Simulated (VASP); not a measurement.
# Ge: molecular dynamics at constant enthalpy

Ge, Fd-3m (no. 227), 8 atoms in the cell. PBE, molecular dynamics; PAW potentials Ge_d (PBE set).

Ensemble: NpH; Starting temperature (K): 600; Target pressure (GPa): 5.

## Input

INCAR:
```
GGA      = PE             # functional
PREC     = Normal         # precision mode
ENCUT    = 410            # plane-wave cutoff, eV
EDIFF    = 1E-5           # SCF threshold, eV
NELMIN   = 4            
NELM     = 60             # most SCF steps
ALGO     = Normal         # electronic algorithm
LREAL    = Auto         
LASPH    = True           # aspherical terms in the spheres
ISMEAR   = 0              # smearing method
SIGMA    = 0.05           # smearing width, eV
ISYM     = 0            
LWAVE    = False          # write WAVECAR
LCHARG   = False          # write CHGCAR
IBRION   = 0              # ionic algorithm
NSW      = 100            # ionic steps
POTIM    = 3.0            # step
TEBEG    = 600          
ISIF     = 3              # what is computed and relaxed
MDALGO   = 3            
LANGEVIN_GAMMA= 0            
LANGEVIN_GAMMA_L= 0            
PMASS    = 50           
PSTRESS  = 50           
RANDOM_SEED= 996277 0 0   
KPAR     = 4            
NCORE    = 2             
```

KPOINTS:
```
k-points
0
Monkhorst-Pack
  2 2 2
```

POSCAR:
```
Ge
1.0
    5.6578200000      0.0000000000      0.0000000000
    0.0000000000      5.6578200000      0.0000000000
    0.0000000000      0.0000000000      5.6578200000
Ge
8
Direct
    0.2500000000      0.2500000000      0.2500000000
    0.5000000000      0.0000000000      0.5000000000
    0.2500000000      0.7500000000      0.7500000000
    0.5000000000      0.5000000000      0.0000000000
    0.7500000000      0.2500000000      0.7500000000
    0.0000000000      0.0000000000      0.0000000000
    0.7500000000      0.7500000000      0.2500000000
    0.0000000000      0.5000000000      0.5000000000
```

Commands:
```
cat potpaw_PBE.64/Ge_d/POTCAR > POTCAR
mpirun -np 8 vasp_std > vasp.out
```

## Result

- Mean volume (Å³/atom): 22.410
- Mean temperature (K): 361
- Spread of the conserved energy (meV/atom): 3.65
- Mean lengths of the cell vectors (Å): 5.529, 5.715, 5.675
- Mean pressure (GPa): 4.44
- Electronic steps per ionic step after the first: 7.2

REPORT:
```
MDALGO =   3
        LANGEVIN_GAMMA =     0.000
      LANGEVIN_GAMMA_L =     0.000
               SCALING =       0
                 CNEXP =     9.000   14.000
                 PMASS =    50.00000
   LATTICE_CONSTRAINTS =   T T T (X,Y,Z) = 9 degree(s) of freedom
           RANDOM_SEED =            996277                0                0

   original number of atomic DOF:         24
   number of independent constraints:      0
   number of active DOF:                  24

========================================
         MD step No.       1
========================================

  Atomic velocities initialized by STEP_tb

  Lattice velocities initialized by STEP_tb

   p_b>     50.000     32.675      3.659     36.334

   t_b>    600.000    601.098    620.408    606.365

  >Energies
                    E_tot             E_pot             E_kin               EPS                ES
   e_b>   -0.28600190E+02   -0.29462361E+02    0.86217086E+00    0.00000000E+00    0.00000000E+00

           RANDOM_SEED =            996277              132                0

[... steps left out ...]

========================================
         MD step No.     100
========================================

   p_b>     50.000     31.318      1.718     33.036

   t_b>    600.000    284.212    514.484    347.014

  >Energies
                    E_tot             E_pot             E_kin               EPS                ES
   e_b>   -0.28573487E+02   -0.29066895E+02    0.49340790E+00    0.00000000E+00    0.00000000E+00

           RANDOM_SEED =            996277             6666                0
```

OSZICAR:
```
N       E                     dE             d eps       ncg     rms          rms(c)
DAV:   1     0.129272328158E+04    0.12927E+04   -0.44633E+04   606   0.412E+03
DAV:   2     0.215934878775E+03   -0.10768E+04   -0.10474E+04   536   0.977E+02
DAV:   3    -0.117256390511E+02   -0.22766E+03   -0.21910E+03   550   0.243E+02
DAV:   4    -0.346777933012E+02   -0.22952E+02   -0.21839E+02   640   0.816E+01
DAV:   5    -0.354809594112E+02   -0.80317E+00   -0.79819E+00   616   0.161E+01    0.672E+00
DAV:   6    -0.352329492708E+02    0.24801E+00   -0.30680E-01   624   0.282E+00    0.394E+00
DAV:   7    -0.351021555890E+02    0.13079E+00   -0.24302E-01   696   0.288E+00    0.291E-01
DAV:   8    -0.351113030429E+02   -0.91475E-02   -0.27527E-02   640   0.335E+00    0.181E-01
DAV:   9    -0.351141229785E+02   -0.28199E-02   -0.38873E-03   816   0.150E+00    0.408E-02
DAV:  10    -0.351143907538E+02   -0.26778E-03   -0.90004E-04   736   0.304E-01    0.161E-02
DAV:  11    -0.351144185706E+02   -0.27817E-04   -0.19454E-04   600   0.333E-01    0.821E-03
DAV:  12    -0.351144211806E+02   -0.26100E-05   -0.21970E-05   472   0.192E-01
[... left out ...]
DAV:   1    -0.347525459019E+02   -0.14801E-01   -0.43192E-02   752   0.406E+00    0.103E+00
DAV:   2    -0.347317348162E+02    0.20811E-01   -0.19431E-02   664   0.212E+00    0.588E-01
DAV:   3    -0.347228719873E+02    0.88628E-02   -0.23232E-02   688   0.272E+00    0.142E-01
DAV:   4    -0.347229308247E+02   -0.58837E-04   -0.57008E-03   624   0.178E+00    0.981E-02
DAV:   5    -0.347226689084E+02    0.26192E-03   -0.13047E-03   688   0.815E-01    0.427E-02
DAV:   6    -0.347226836811E+02   -0.14773E-04   -0.61017E-04   653   0.444E-01    0.128E-02
DAV:   7    -0.347226857583E+02   -0.20772E-05   -0.15931E-04   616   0.199E-01    0.110E-02
DAV:   8    -0.347226865824E+02   -0.82410E-06   -0.21181E-05   352   0.115E-01
    100 T=   347. E= -.28573487E+02 F= -.29066895E+02 E0= -.29066895E+02  EK= 0.49341E+00 SP= 0.00E+00 SK= 0.00E+00
```

Limits: 300 fs of 8 atoms are too short for converged averages.

VASP 6.6.1 took 332 s on 8 cores (Intel Xeon Platinum 8259CL @ 2.50GHz (Skylake/Cascade Lake)), a shared host.
